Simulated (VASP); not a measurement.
# Nb7P9O40 (a cell with a defect) in VASP: single point with HSE06

Aim: the single point of Nb7P9O40 (a cell with a defect) with HSE06.

Everything below comes from runs of VASP 6.6.1. Logs are shortened: lines on timing, memory, paths and dates and some standing lists are left out, and cuts for length are marked.

## 1. The cell of the first run

The cell holds a defect, 56 atoms: a = 9.119 Å, b = 9.119 Å, c = 8.150 Å, α = 90.00°, β = 90.00°, γ = 90.00°.

## 2. Single point, HSE06, collinear spin, zero start

The input, POSCAR:

```
Nb7P9O40
1.0
    6.4482287300      6.4482287300      0.0000000000
   -6.4482287300      6.4482287300      0.0000000000
    0.0000000000      0.0000000000      8.1498823000
Nb P O
7 9 40
Direct
    0.2520110243      0.7506353797      0.1117337478
    0.7504710841      0.2524522623      0.1118585304
    0.7537570453      0.7546330751      0.3819318944
    0.2506086595      0.7499076489      0.6088680092
    0.7499295407      0.2506790078      0.6089474560
    0.2498789789      0.2499200530      0.8848005126
    0.7503780828      0.7503952139      0.8922422169
    0.2514206419      0.2519943579      0.3878211956
    0.0104618744      0.4930028605      0.2542144561
    0.4925476548      0.0109063738      0.2541737627
    0.0112202286      0.0115675518      0.2539934829
    0.4920456657      0.4925169179      0.2544945489
   -0.0000650844      0.5001704110      0.7475318324
    0.5001563213     -0.0001016002      0.7479482643
   -0.0001606659     -0.0001864306      0.7489853964
    0.5002480843      0.5002883584      0.7470254597
    0.2400503244      0.7512193506      0.3945358069
    0.7501549359      0.2392070545      0.3946325924
    0.2502604681      0.2503899006      0.0987492776
    0.7404248086      0.7375791182      0.1080156560
    0.3864698290      0.3872181969      0.3527363778
    0.9104911791      0.9111905905      0.3613959607
    0.1149951258      0.1151289738      0.3551076641
    0.5899335580      0.5906219707      0.3620396212
    0.1138891989      0.3877444600      0.3539091276
    0.5933848462      0.9118717166      0.3609890250
    0.3877890442      0.1144054288      0.3541362144
    0.9118911491      0.5936983730      0.3610706096
    0.1029206832      0.5933321014      0.1440068406
    0.5932631820      0.1028725272      0.1440428923
    0.3995953013      0.9063602886      0.1481619575
    0.9060132080      0.3999834736      0.1480216253
    0.3982914839      0.5937120044      0.1450933139
    0.9083613000      0.1037118428      0.1466815751
    0.1031274302      0.9083794912      0.1468469609
    0.5933960206      0.3984424737      0.1456474067
    0.2414692579      0.7525582398      0.8967477028
    0.7513290359      0.2412498733      0.8968820958
    0.2513451664      0.2516546425      0.5723195411
    0.7422876071      0.7402084372      0.5947613924
    0.4022429365      0.4023068446      0.8535152728
    0.9010709685      0.9013079996      0.8574925083
    0.0973394054      0.0970376454      0.8564984729
    0.5976670551      0.5977602709      0.8552292241
    0.0960273580      0.4016980109      0.8553516902
    0.5985425550      0.9010077026      0.8553795936
    0.4018685940      0.0961464786      0.8557373791
    0.9013339634      0.5986846628      0.8548462308
    0.0978890585      0.5973099367      0.6407969564
    0.5975683751      0.0974908871      0.6411945828
    0.4029331826      0.9011943314      0.6406630748
    0.9011832755      0.4029263550      0.6402534560
    0.4022049026      0.5981773532      0.6398831309
    0.9014843360      0.0967343782      0.6421696135
    0.0963656392      0.9012828072      0.6419557268
    0.5981000839      0.4022161357      0.6398477342
```

The input, INCAR.step1:

```
PREC = Accurate ; ENCUT = 520
EDIFF = 1E-5 ; ISMEAR = -1
SIGMA = 0.01 ; LREAL = Auto
LASPH = T ; NELM = 150
ALGO = Normal ; ISIF = 2
LWAVE = T ; LCHARG = F
ISPIN = 2 ; MAGMOM = 0 0 0 0 0 0 0 0 0 0 0 0 0 0 0 0 0 0 0 0 0 0 0 0 0 0 0 0 0 0 0 0 0 0 0 0 0 0 0 0 0 0 0 0 0 0 0 0 0 0 0 0 0 0 0 0
LORBIT = 11 ; NUPDOWN = 0.0
LMAXMIX = 4 ; GGA = PE
NBANDS = 226 ; LUSENCCL = F
```

The input, INCAR.step2:

```
PREC = Accurate ; ENCUT = 520
EDIFF = 1E-6 ; ISMEAR = -1
SIGMA = 0.01 ; LREAL = Auto
LASPH = T ; NELM = 150
ALGO = Normal ; ISIF = 2
LWAVE = F ; LCHARG = F
ISPIN = 2 ; MAGMOM = 0 0 0 0 0 0 0 0 0 0 0 0 0 0 0 0 0 0 0 0 0 0 0 0 0 0 0 0 0 0 0 0 0 0 0 0 0 0 0 0 0 0 0 0 0 0 0 0 0 0 0 0 0 0 0 0
LORBIT = 11 ; NUPDOWN = 0.0
LMAXMIX = 4 ; GGA = PE
LHFCALC = T ; HFSCREEN = 0.2079
PRECFOCK = Fast ; ISTART = 1
NBANDS = 226 ; LUSENCCL = F
```

The input, KPOINTS:

```
Automatic mesh
0
Gamma
  1 1 1
```

Potentials or basis: VASP PAW PBE potentials, release 64 (Nb_sv, P, O).

Launch:

```sh
$ cat potpaw_PBE.64/Nb_sv/POTCAR potpaw_PBE.64/P/POTCAR potpaw_PBE.64/O/POTCAR > POTCAR
$ cp INCAR.step1 INCAR
$ mpirun -np 1 vasp_gam > vasp.out
$ cp INCAR.step2 INCAR
$ mpirun -np 1 vasp_gam > vasp.out
```

OUTCAR:

```text
PREC = Accurate
   ENCUT = 520
   EDIFF = 1E-6
   ISMEAR = -1
   LREAL = Auto
   LASPH = T
   NELM = 150
   ISIF = 2
   ISPIN = 2
   LORBIT = 11
   NUPDOWN = 0.0
   GGA = PE
   LHFCALC = T
   HFSCREEN = 0.2079
   PRECFOCK = Fast
   ISTART = 1

 ion  position               nearest neighbor table
   1  0.252  0.751  0.112-  37 1.75  33 1.98  31 1.98  29 1.99  35 2.00  17 2.31
   2  0.750  0.252  0.112-  38 1.76  36 1.97  32 1.98  30 2.00  34 2.00  18 2.31
   3  0.754  0.755  0.382-  40 1.74  22 2.03  26 2.06  28 2.06  24 2.12  20 2.24
   4  0.251  0.750  0.609-  17 1.75  53 1.97  51 1.97  49 1.99  55 1.99  37 2.35
   5  0.750  0.251  0.609-  18 1.75  56 1.97  52 1.97  50 1.99  54 1.99  38 2.35
   6  0.250  0.250  0.885-  19 1.74  41 1.98  43 1.98  45 1.99  47 1.99
   7  0.750  0.750  0.892-  20 1.76  42 1.97  46 1.97  48 1.98  44 1.99  40 2.43
   8  0.251  0.252  0.388-  39 1.50  21 1.77  23 1.78  25 1.78  27 1.79  19 2.36
   9  0.010  0.493  0.254-  29 1.53  32 1.54  28 1.55  25 1.57
  10  0.493  0.011  0.254-  30 1.53  31 1.54  26 1.56  27 1.57
  11  0.011  0.012  0.254-  35 1.53  34 1.53  22 1.56  23 1.57
  12  0.492  0.493  0.254-  24 1.54  36 1.54  33 1.54  21 1.58
  13  1.000  0.500  0.748-  49 1.53  45 1.53  52 1.54  48 1.54
  14  0.500  1.000  0.748-  50 1.53  47 1.53  51 1.54  46 1.54
  15  1.000  1.000  0.749-  55 1.53  54 1.53  43 1.53  42 1.55
  16  0.500  0.500  0.747-  41 1.53  44 1.54  53 1.54  56 1.54
  17  0.240  0.751  0.395-   4 1.75   1 2.31
  18  0.750  0.239  0.395-   5 1.75   2 2.31
  19  0.250  0.250  0.099-   6 1.74   8 2.36
  20  0.740  0.738  0.108-   7 1.76   3 2.24
  21  0.386  0.387  0.353-  12 1.58   8 1.77
  22  0.910  0.911  0.361-  11 1.56   3 2.03
[... 14 lines left out ...]
  37  0.241  0.753  0.897-   1 1.75   4 2.35
  38  0.751  0.241  0.897-   2 1.76   5 2.35
  39  0.251  0.252  0.572-   8 1.50
  40  0.742  0.740  0.595-   3 1.74   7 2.43
  41  0.402  0.402  0.854-  16 1.53   6 1.98
  42  0.901  0.901  0.857-  15 1.55   7 1.97
  43  0.097  0.097  0.856-  15 1.53   6 1.98
  44  0.598  0.598  0.855-  16 1.54   7 1.99
  45  0.096  0.402  0.855-  13 1.53   6 1.99
[... 9 lines left out ...]
  55  0.096  0.901  0.642-  15 1.53   4 1.99
  56  0.598  0.402  0.640-  16 1.54   5 1.97

  LATTYP: Found a simple tetragonal cell.
 ALAT       =     9.1191725232
 C/A-ratio  =     0.8937085332

  Lattice vectors:

 A1 = (   6.4482287300,   6.4482287300,   0.0000000000)
 A2 = (  -6.4482287300,   6.4482287300,   0.0000000000)
 A3 = (   0.0000000000,   0.0000000000,   8.1498823000)

Analysis of symmetry for initial positions (statically):
=====================================================================
 Subroutine PRICEL returns:
 Original cell was already a primitive cell.

 Routine SETGRP: Setting up the symmetry group for a
[... 271 lines left out ...]
  ---------------------------------------------------
  free energy    TOTEN  =      -561.25213224 eV

  energy without entropy =     -561.25213224  energy(sigma->0) =     -561.25213224

 E-fermi :   1.8373     XC(G=0):  -8.2963

 val. band max:        1.3925020262   @ k =   0.0000   0.0000   0.0000
 cond. band min:       6.0213220179   @ k =   0.0000   0.0000   0.0000
 fundamental gap:      4.6288199918
 Fermi energy:         1.8373355072

 spin component 1

 k-point     1 :       0.0000    0.0000    0.0000
  band No.  band energies     occupation
      1     -57.0659      1.00000
      2     -56.9656      1.00000
      3     -56.6963      1.00000
      4     -56.6946      1.00000
      5     -56.6890      1.00000
      6     -56.6885      1.00000
[... 192 lines left out ...]
    199       6.8826      0.00000
    200       7.1213      0.00000
 Fermi energy:         1.8373355072

 spin component 2

 k-point     1 :       0.0000    0.0000    0.0000
  band No.  band energies     occupation
      1     -57.0659      1.00000
      2     -56.9656      1.00000
      3     -56.6963      1.00000
      4     -56.6946      1.00000
      5     -56.6890      1.00000
      6     -56.6885      1.00000
[... 192 lines left out ...]
    199       6.8826      0.00000
    200       7.1213      0.00000
 [bands above 200 left out]

------------------------ aborting loop because EDIFF is reached ----------------------------------------

  FORCE on cell =-STRESS in cart. coord.  units (eV):
  Direction    XX          YY          ZZ          XY          YZ          ZX
  --------------------------------------------------------------------------------------
  -------------------------------------------------------------------------------------
  Total      -37.8088597    -37.3349898    -17.7522479      0.0430628      0.1385981     -0.0903252
  in kB      -89.3803316    -88.2601007    -41.9664019      0.1018007      0.3276466     -0.2135291
  external PRESSURE =     -73.2022781 kB  Pullay stress =       0.0000000 kB

 VOLUME and BASIS-vectors are now :
 -----------------------------------------------------------------------------
  energy-cutoff  :      520.00
  volume of cell :      677.74
      direct lattice vectors                 reciprocal lattice vectors
     6.448228730  6.448228730  0.000000000     0.077540674  0.077540674 -0.000000000
    -6.448228730  6.448228730  0.000000000    -0.077540674  0.077540674  0.000000000
     0.000000000  0.000000000  8.149882300     0.000000000 -0.000000000  0.122701159

 POSITION                                       TOTAL-FORCE (eV/Angst)
 -----------------------------------------------------------------------------------
     -3.21524      6.46529      0.91062        -0.059230     -0.043378     -0.546316
      3.21134      6.46708      0.91163         0.057764     -0.050798     -0.548323
     -0.00565      9.72644      3.11270         0.013923     -0.107442      0.684425
     -3.21959      6.45156      4.96220        -0.058161     -0.048254     -0.561731
      3.21928      6.45215      4.96285         0.055911     -0.055640     -0.563736
     -0.00026      3.22282      7.21102         0.000195      0.004062      0.692262
[... 48 lines left out ...]
     -5.19029      6.43307      5.23186        -0.424056      0.001163      0.450374
      1.26310      6.45027      5.21468        -0.406034      0.005859      0.445648
 -----------------------------------------------------------------------------------
    total drift:                                0.008897      0.018612     -0.036729

  FREE ENERGIE OF THE ION-ELECTRON SYSTEM (eV)
  ---------------------------------------------------
  free  energy   TOTEN  =      -561.2521322423 eV

  energy  without entropy=     -561.2521322423  energy(sigma->0) =     -561.25213224

 total charge

# of ion       s       p       d       tot
------------------------------------------
    1        2.197   6.147   1.997  10.340
    2        2.197   6.147   1.997  10.340
    3        2.176   6.117   1.957  10.250
    4        2.200   6.148   2.008  10.356
    5        2.200   6.148   2.007  10.355
    6        2.201   6.129   2.046  10.376
[... 48 lines left out ...]
   55        1.568   3.669   0.000   5.237
   56        1.569   3.667   0.000   5.236
--------------------------------------------------
tot         86.089 201.102  14.004 301.196

 magnetization (x)

# of ion       s       p       d       tot
------------------------------------------
    1        0.000   0.000  -0.000   0.000
    2       -0.000   0.000  -0.000  -0.000
    3       -0.000   0.000  -0.000  -0.000
    4       -0.000   0.000  -0.000  -0.000
    5        0.000   0.000   0.000   0.000
    6       -0.000   0.000  -0.000  -0.000
[... 48 lines left out ...]
   55       -0.000  -0.000   0.000  -0.000
   56       -0.000  -0.000   0.000  -0.000
--------------------------------------------------
tot         -0.000  -0.000  -0.000  -0.000
```

It took 7 min on 1 × NVIDIA H100 80GB with 1 thread of Intel Xeon Platinum 8481C at 2.70GHz (Sapphire Rapids), shared host; peak memory 1.6 GiB.

Results:

| Quantity | Value |
| --- | --- |
| Free energy | -561.2521 eV |
| Pressure | -7.3 GPa |
| Largest force | 0.777 eV/Å |
| Net moment | 0.00 μB per cell |
| Valence electrons inside the program's atomic spheres | Nb 10.34, 10.25, 10.36, 10.38, 10.33 (each value once); P 2.03, 2.34, 2.39, 2.40 (each value once); O 5.09, 5.05, 5.20, 5.19, 5.23, 5.18, 5.07, 5.24, 5.22 (each value once) |

Forces on the atoms (eV/Å):
```
Nb  -0.059 -0.043 -0.546
Nb   0.058 -0.051 -0.548
Nb   0.014 -0.107  0.684
Nb  -0.058 -0.048 -0.562
Nb   0.056 -0.056 -0.564
Nb   0.000  0.004  0.692
Nb   0.014 -0.109  0.525
P   -0.002  0.012  0.553
P   -0.124 -0.009 -0.156
P    0.126 -0.010 -0.161
P    0.002 -0.121 -0.172
P    0.003  0.125 -0.150
P    0.041  0.006 -0.011
P   -0.046  0.006 -0.014
P   -0.002  0.057 -0.019
P    0.001 -0.046 -0.008
O    0.080  0.062  0.634
O   -0.078  0.078  0.633
O   -0.003  0.005 -0.730
O   -0.019  0.154 -0.570
O    0.004  0.083 -0.325
O    0.001  0.409 -0.403
O    0.001 -0.101 -0.356
O   -0.001 -0.506 -0.446
O   -0.107  0.007 -0.343
O   -0.448 -0.001 -0.414
O    0.109  0.003 -0.350
O    0.458 -0.002 -0.419
O    0.044 -0.419  0.472
O   -0.047 -0.423  0.475
O   -0.054  0.406  0.433
O    0.054  0.402  0.430
O    0.395 -0.040  0.453
O    0.436  0.054  0.458
O   -0.436  0.057  0.458
O   -0.398 -0.039  0.448
O    0.082  0.058  0.656
O   -0.080  0.069  0.652
O   -0.003  0.002 -0.658
O   -0.015  0.153 -0.762
O    0.000  0.438 -0.454
O   -0.001  0.349 -0.407
O    0.000 -0.445 -0.474
O    0.002 -0.398 -0.441
O   -0.443  0.004 -0.466
O   -0.378  0.002 -0.417
O    0.442  0.004 -0.471
O    0.380 -0.001 -0.419
O   -0.004 -0.424  0.456
O    0.004 -0.427  0.458
O    0.000  0.403  0.438
O   -0.002  0.402  0.439
O    0.404  0.006  0.445
O    0.426 -0.003  0.449
O   -0.424  0.001  0.450
O   -0.406  0.006  0.446
```

Stress tensor (GPa, compression positive):
```
-8.94  0.01 -0.02
 0.01 -8.83  0.03
-0.02  0.03 -4.20
```

Caveat: the k points lie up to 0.77 Å⁻¹ apart; the PAW data sets were made with another functional, which shifts forces and pressure a little; the total moment is fixed, so each spin has its own Fermi level.
